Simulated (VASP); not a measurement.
# TmAu (Pm-3m) in VASP: a series of runs

Runs on TmAu. Level: r2SCAN. Tasks: electric field gradients.

Program: VASP 6.6.1. These are calculated values, not measurements. Logs are shortened: lines on timing, memory, paths and dates and some standing lists are left out, and cuts for length are marked.

**1. The cell of the first run**

Symmetry: Pm-3m, No. 221, cubic system. Conventional cell: a = 3.516 Å, b = 3.516 Å, c = 3.516 Å, α = 90.00°, β = 90.00°, γ = 90.00°. Within 4.0 Å of Tm (site symmetry m-3m) lie 8 Au at 3.04 Å and 6 Tm at 3.52 Å. Within 4.0 Å of Au (site symmetry m-3m) lie 8 Tm at 3.04 Å and 6 Au at 3.52 Å.

**2. Electric field gradients, r2SCAN, collinear spin, ferromagnetic start**

Input file POSCAR:

```
TmAu
1.0
    3.5160000000      0.0000000000      0.0000000000
    0.0000000000      3.5160000000      0.0000000000
    0.0000000000      0.0000000000      3.5160000000
Tm Au
1 1
Direct
    0.5000000000      0.5000000000      0.5000000000
    0.0000000000      0.0000000000      0.0000000000
```

Input file INCAR.step1:

```
ALGO     = Normal         # electronic algorithm
EDIFF    = 1E-4           # SCF threshold, eV
ENCUT    = 520            # plane-wave cutoff, eV
GGA      = PE             # functional
ISMEAR   = -1             # smearing method
ISPIN    = 2              # spin polarisation
LASPH    = True           # aspherical terms in the spheres
LCHARG   = False          # write CHGCAR
LMAXMIX  = 6              # l up to which the mixer works
LREAL    = False          # projectors in reciprocal space
LWAVE    = True           # write WAVECAR
MAGMOM   = 2 0            # initial moments
NBANDS   = 28             # bands
NELM     = 150            # most SCF steps
PREC     = Accurate       # precision mode
SIGMA    = 0.05           # smearing width, eV
```

Input file INCAR.step2:

```
ALGO     = Normal         # electronic algorithm
EDIFF    = 1E-8           # SCF threshold, eV
ENCUT    = 520            # plane-wave cutoff, eV
ISIF     = 2              # what is computed and relaxed
ISMEAR   = -1             # smearing method
ISPIN    = 2              # spin polarisation
ISTART   = 1            
LASPH    = True           # aspherical terms in the spheres
LCHARG   = False          # write CHGCAR
LEFG     = True         
LMAXMIX  = 6              # l up to which the mixer works
LMIXTAU  = True         
LORBIT   = 11             # projections on sites
LREAL    = False          # projectors in reciprocal space
LWAVE    = False          # write WAVECAR
MAGMOM   = 2 0            # initial moments
METAGGA  = R2SCAN         # meta-GGA
NBANDS   = 28             # bands
NELM     = 150            # most SCF steps
PREC     = Accurate       # precision mode
SIGMA    = 0.05           # smearing width, eV
```

Input file KPOINTS:

```
k-points
0
Gamma
  9 9 9
```

Potentials or basis: VASP PAW PBE potentials, release 64 (Tm, Au).

Command:

```
> cat potpaw_PBE.64/Tm/POTCAR potpaw_PBE.64/Au/POTCAR > POTCAR
> cp INCAR.step1 INCAR
> mpirun -np 1 vasp_std > vasp.out
> cp INCAR.step2 INCAR
> mpirun -np 1 vasp_std > vasp.out
```

OUTCAR:

```text
EDIFF = 1E-8
   ENCUT = 520
   ISIF = 2
   ISMEAR = -1
   ISPIN = 2
   ISTART = 1
   LASPH = True
   LORBIT = 11
   LREAL = False
   METAGGA = R2SCAN
   NELM = 150
   PREC = Accurate

 ion  position               nearest neighbor table
   1  0.500  0.500  0.500-   2 3.04   2 3.04   2 3.04   2 3.04   2 3.04   2 3.04   2 3.04   2 3.04

   2  0.000  0.000  0.000-   1 3.04   1 3.04   1 3.04   1 3.04   1 3.04   1 3.04   1 3.04   1 3.04

  LATTYP: Found a simple cubic cell.
 ALAT       =     3.5160000000

  Lattice vectors:

 A1 = (   3.5160000000,   0.0000000000,   0.0000000000)
 A2 = (   0.0000000000,   3.5160000000,   0.0000000000)
 A3 = (   0.0000000000,   0.0000000000,   3.5160000000)

Analysis of symmetry for initial positions (statically):
=====================================================================
 Subroutine PRICEL returns:
 Original cell was already a primitive cell.

 Routine SETGRP: Setting up the symmetry group for a
 simple cubic supercell.

 Subroutine GETGRP returns: Found 48 space group operations
 (whereof 48 operations were pure point group operations)
 out of a pool of 48 trial point group operations.

The static configuration has the point symmetry O_h .

Analysis of symmetry for dynamics (positions and initial velocities):
=====================================================================
 Subroutine PRICEL returns:
 Original cell was already a primitive cell.

 Routine SETGRP: Setting up the symmetry group for a
 simple cubic supercell.

 Subroutine GETGRP returns: Found 48 space group operations
 (whereof 48 operations were pure point group operations)
 out of a pool of 48 trial point group operations.

The dynamic configuration has the point symmetry O_h .

Analysis of structural, dynamic, and magnetic symmetry:
=====================================================================
 Subroutine PRICEL returns:
 Original cell was already a primitive cell.

 Routine SETGRP: Setting up the symmetry group for a
 simple cubic supercell.

 Subroutine GETGRP returns: Found 48 space group operations
 (whereof 48 operations were pure point group operations)
 out of a pool of 48 trial point group operations.

The overall configuration has the point symmetry O_h .

 Subroutine INISYM returns: Found 48 space group operations
 (whereof 48 operations are pure point group operations),
 and found     1 'primitive' translations

----------------------------------------------------------------------------------------

                                     Primitive cell

  volume of cell :      43.4657

  direct lattice vectors                    reciprocal lattice vectors
     3.516000000  0.000000000  0.000000000     0.284414107  0.000000000  0.000000000
     0.000000000  3.516000000  0.000000000     0.000000000  0.284414107  0.000000000
     0.000000000  0.000000000  3.516000000     0.000000000  0.000000000  0.284414107

  length of vectors
     3.516000000  3.516000000  3.516000000     0.284414107  0.284414107  0.284414107

  position of ions in fractional coordinates (direct lattice)
     0.500000000  0.500000000  0.500000000
     0.000000000  0.000000000  0.000000000

  ion indices of the primitive-cell ions
   primitive index   ion index
                 1           1
                 2           2

----------------------------------------------------------------------------------------

 KPOINTS: k-points

Automatic generation of k-mesh.
 Grid dimensions read from file:
 generate k-points for:    9    9    9

 Generating k-lattice:

  Cartesian coordinates                     Fractional coordinates (reciprocal lattice)
     0.031601567  0.000000000  0.000000000     0.111111111  0.000000000  0.000000000
     0.000000000  0.031601567  0.000000000     0.000000000  0.111111111  0.000000000
     0.000000000  0.000000000  0.031601567     0.000000000  0.000000000  0.111111111

  Length of vectors
     0.031601567  0.031601567  0.031601567

  Shift w.r.t. Gamma in fractional coordinates (k-lattice)
     0.000000000  0.000000000  0.000000000

[... 38 lines left out ...]
   NGX,Y,Z   is equivalent  to a cutoff of  13.24, 13.24, 13.24 a.u.
   NGXF,Y,Z  is equivalent  to a cutoff of  26.48, 26.48, 26.48 a.u.
 SYSTEM =  unknown system
   PREC   = accura    normal or accurate (medium, high low for compatibility)
   ISTART =      1    job   : 0-new  1-cont  2-samecut
   ICHARG =      0    charge: 1-file 2-atom 10-const
   ISPIN  =      2    spin polarized calculation?
   LNONCOLLINEAR =      F non collinear calculations
   LSORBIT =      F    spin-orbit coupling
   LASPH  =      T    aspherical Exc in radial PAW
   ENCUT  =  520.0 eV  38.22 Ry    6.18 a.u.   6.54  6.54  6.54*2*pi/ulx,y,z
   NELM   =    150;   NELMIN=  2; NELMDL=  0     # of ELM steps
   EDIFF  = 0.1E-07   stopping-criterion for ELM
   LREAL  =      F    real-space projection
   EDIFFG = 0.1E-06   stopping-criterion for IOM
   NSW    =      0    number of steps for IOM
   IBRION =     -1    ionic relax: 0-MD 1-quasi-New 2-CG
   NFREE  =      0    steps in history (QN), initial steepest desc. (CG)
   ISIF   =      2    stress and relaxation
   ISYM   =      2    0-nonsym 1-usesym 2-fastsym
   POTIM  = 0.5000    time-step for ionic-motion
   TEBEG  =    0.0;   TEEND  =   0.0 temperature during run
   PSTRESS=    0.0 pullay stress
   NELECT =      34.0000    total number of electrons
   NUPDOWN=      -1.0000    fix difference up-down
   EMIN   =  10.00;   EMAX   =-10.00  energy-range for DOS
   EFERMI =   0.00;   METHOD = LEGACY
   ISMEAR =    -1;   SIGMA  =   0.05  broadening in eV -4-tet -1-fermi 0-gaus
   EFERMI_NEDOS =   21; number of points for ismear=-14 and -15
   IALGO  =     38    algorithm
   IMIX   =      4    mixing-type and parameters
     AMIX     =   0.40;   BMIX     =  1.00
     AMIX_MAG =   1.60;   BMIX_MAG =  1.00
  volume/ion in A,a.u.               =      21.73       146.66
  Fermi-wavevector in a.u.,A,eV,Ry     =   1.508408  2.850479 30.957279  2.275296
  Thomas-Fermi vector in A             =   2.618867
   LORBIT       =     11    0 simple, 1 ext, 2 COOP (PROOUT), +10 PAW based schemes
   METAGGA = R2SCAN    functional components
   LHFCALC =     F    Hartree Fock is set to
   AEXX    =    0.0000 exact exchange contribution
   IVDW    =     0    specifies the selected vdW correction
   LEPSILON=     F    determine dielectric tensor
   LRPA    =     F    only Hartree local field effects (RPA)
 spin polarized calculation
  energy-cutoff  :      520.00
  volume of cell :       43.47
 maximum number of plane-waves:      1189
 NGX is ok and might be reduce to    28
   NGX = 13   NGY = 13   NGZ = 13

 number of electron      34.0000027 magnetization       1.5435074

 Free energy of the ion-electron system (eV)
  ---------------------------------------------------
  ext. energy  EPLUGINS =         0.00000000
  ---------------------------------------------------
  free energy    TOTEN  =       -87.67888795 eV

  energy without entropy =      -87.59393617  energy(sigma->0) =      -87.63641206

 E-fermi :   5.6696     XC(G=0): -12.4924

 val. band max:        5.6694562360   @ k =   0.4444   0.0000   0.0000
 cond. band min:       5.6705159206   @ k =   0.3333   0.2222   0.2222
 fundamental gap:      0.0010596847
 Fermi energy:         5.6695816134

 spin component 1

 k-point     1 :       0.0000    0.0000    0.0000
  band No.  band energies     occupation
      1     -47.2176      1.00000
      2     -19.5464      1.00000
      3     -19.5464      1.00000
      4     -19.5464      1.00000
      5      -2.5803      1.00000
      6      -0.3708      1.00000
[... 733 lines left out ...]
     27      18.5193      0.00000
     28      19.5960      0.00000

 [... further k-points ...]

 spin component 2

 k-point     1 :       0.0000    0.0000    0.0000
  band No.  band energies     occupation
      1     -46.3802      1.00000
      2     -18.9980      1.00000
      3     -18.9979      1.00000
      4     -18.9979      1.00000
      5      -2.5382      1.00000
      6      -0.3803      1.00000
[... 733 lines left out ...]
     27      18.6398      0.00000
     28      19.7534      0.00000

 [... further k-points ...]

------------------------ aborting loop because EDIFF is reached ----------------------------------------

  FORCE on cell =-STRESS in cart. coord.  units (eV):
  Direction    XX          YY          ZZ          XY          YZ          ZX
  --------------------------------------------------------------------------------------
  -------------------------------------------------------------------------------------
  Total        0.9470702      0.9470702      0.9470702     -0.0000000      0.0000000     -0.0000000
  in kB       34.9097037     34.9097037     34.9097037     -0.0000000      0.0000000     -0.0000000
  external PRESSURE =      34.9097037 kB  Pullay stress =       0.0000000 kB

 VOLUME and BASIS-vectors are now :
 -----------------------------------------------------------------------------
  energy-cutoff  :      520.00
  volume of cell :       43.47
      direct lattice vectors                 reciprocal lattice vectors
     3.516000000  0.000000000  0.000000000     0.284414107  0.000000000  0.000000000
     0.000000000  3.516000000  0.000000000     0.000000000  0.284414107  0.000000000
     0.000000000  0.000000000  3.516000000     0.000000000  0.000000000  0.284414107

 POSITION                                       TOTAL-FORCE (eV/Angst)
 -----------------------------------------------------------------------------------
      1.75800      1.75800      1.75800         0.000000      0.000000      0.000000
      0.00000      0.00000      0.00000         0.000000      0.000000      0.000000
 -----------------------------------------------------------------------------------
    total drift:                                0.000000      0.000000      0.000000

  FREE ENERGIE OF THE ION-ELECTRON SYSTEM (eV)
  ---------------------------------------------------
  free  energy   TOTEN  =       -87.6788879482 eV

  energy  without entropy=      -87.5939361727  energy(sigma->0) =      -87.63641206

 Electric field gradients (V/A^2)
---------------------------------------------------------------------
 ion       V_xx      V_yy      V_zz      V_xy      V_xz      V_yz
---------------------------------------------------------------------
   1      -0.000     0.000    -0.000     0.000     0.000    -0.000
   2       0.000     0.000    -0.000     0.000    -0.000    -0.000
---------------------------------------------------------------------

 Electric field gradients after diagonalization (V/A^2)
 (convention: |V_zz| > |V_xx| > |V_yy|)
----------------------------------------------------------------------
 ion       V_xx      V_yy      V_zz     asymmetry (V_yy - V_xx)/ V_zz
----------------------------------------------------------------------
   1      -0.000     0.000    -0.000      -0.630
   2       0.000     0.000    -0.000       0.094
----------------------------------------------------------------------

           NMR quadrupolar parameters

 Cq : quadrupolar parameter    Cq=e*Q*V_zz/h
 eta: asymmetry parameters     (V_yy - V_xx)/ V_zz
 Q  : nuclear electric quadrupole moment in mb (millibarn)
----------------------------------------------------------------------
 ion       Cq(MHz)       eta       Q (mb)
----------------------------------------------------------------------
   1      -0.000      -0.630       1.000
   2      -0.000       0.094       1.000
----------------------------------------------------------------------

 total charge

# of ion       s       p       d       f       tot
--------------------------------------------------
    1        2.161   5.962   0.391  12.368  20.883
    2        0.788   0.358   8.650   0.000   9.796
--------------------------------------------------
tot          2.950   6.320   9.041  12.368  30.679

 magnetization (x)

# of ion       s       p       d       f       tot
--------------------------------------------------
    1        0.007  -0.029   0.002   1.530   1.509
    2       -0.002  -0.001  -0.006   0.000  -0.009
--------------------------------------------------
tot          0.005  -0.030  -0.005   1.530   1.500
```

Wall time 16 min (1 thread of AMD EPYC 7R43 (Zen 3), shared host); peak memory 0.22 GiB.

What came out:

```
Free energy                                           : -87.6789 eV
Pressure                                              : 3.5 GPa
Net moment                                            : 1.54 μB per cell
Site moments                                          : Tm +1.51; Au -0.01 μB
Largest electric field gradient by atom               : zero within the noise of the run
Valence electrons inside the program's atomic spheres : Tm 20.88; Au 9.80
```

Caveat: the magnetic or orbital state may not be the lowest; the cell stands under pressure; the PAW data sets were made with another functional, which shifts forces and pressure a little; spin-orbit coupling is left out, which moves the levels of the heavy elements; semilocal functionals describe open f shells poorly, which spoils levels, moments and volumes.

[end of part 1 of 2]
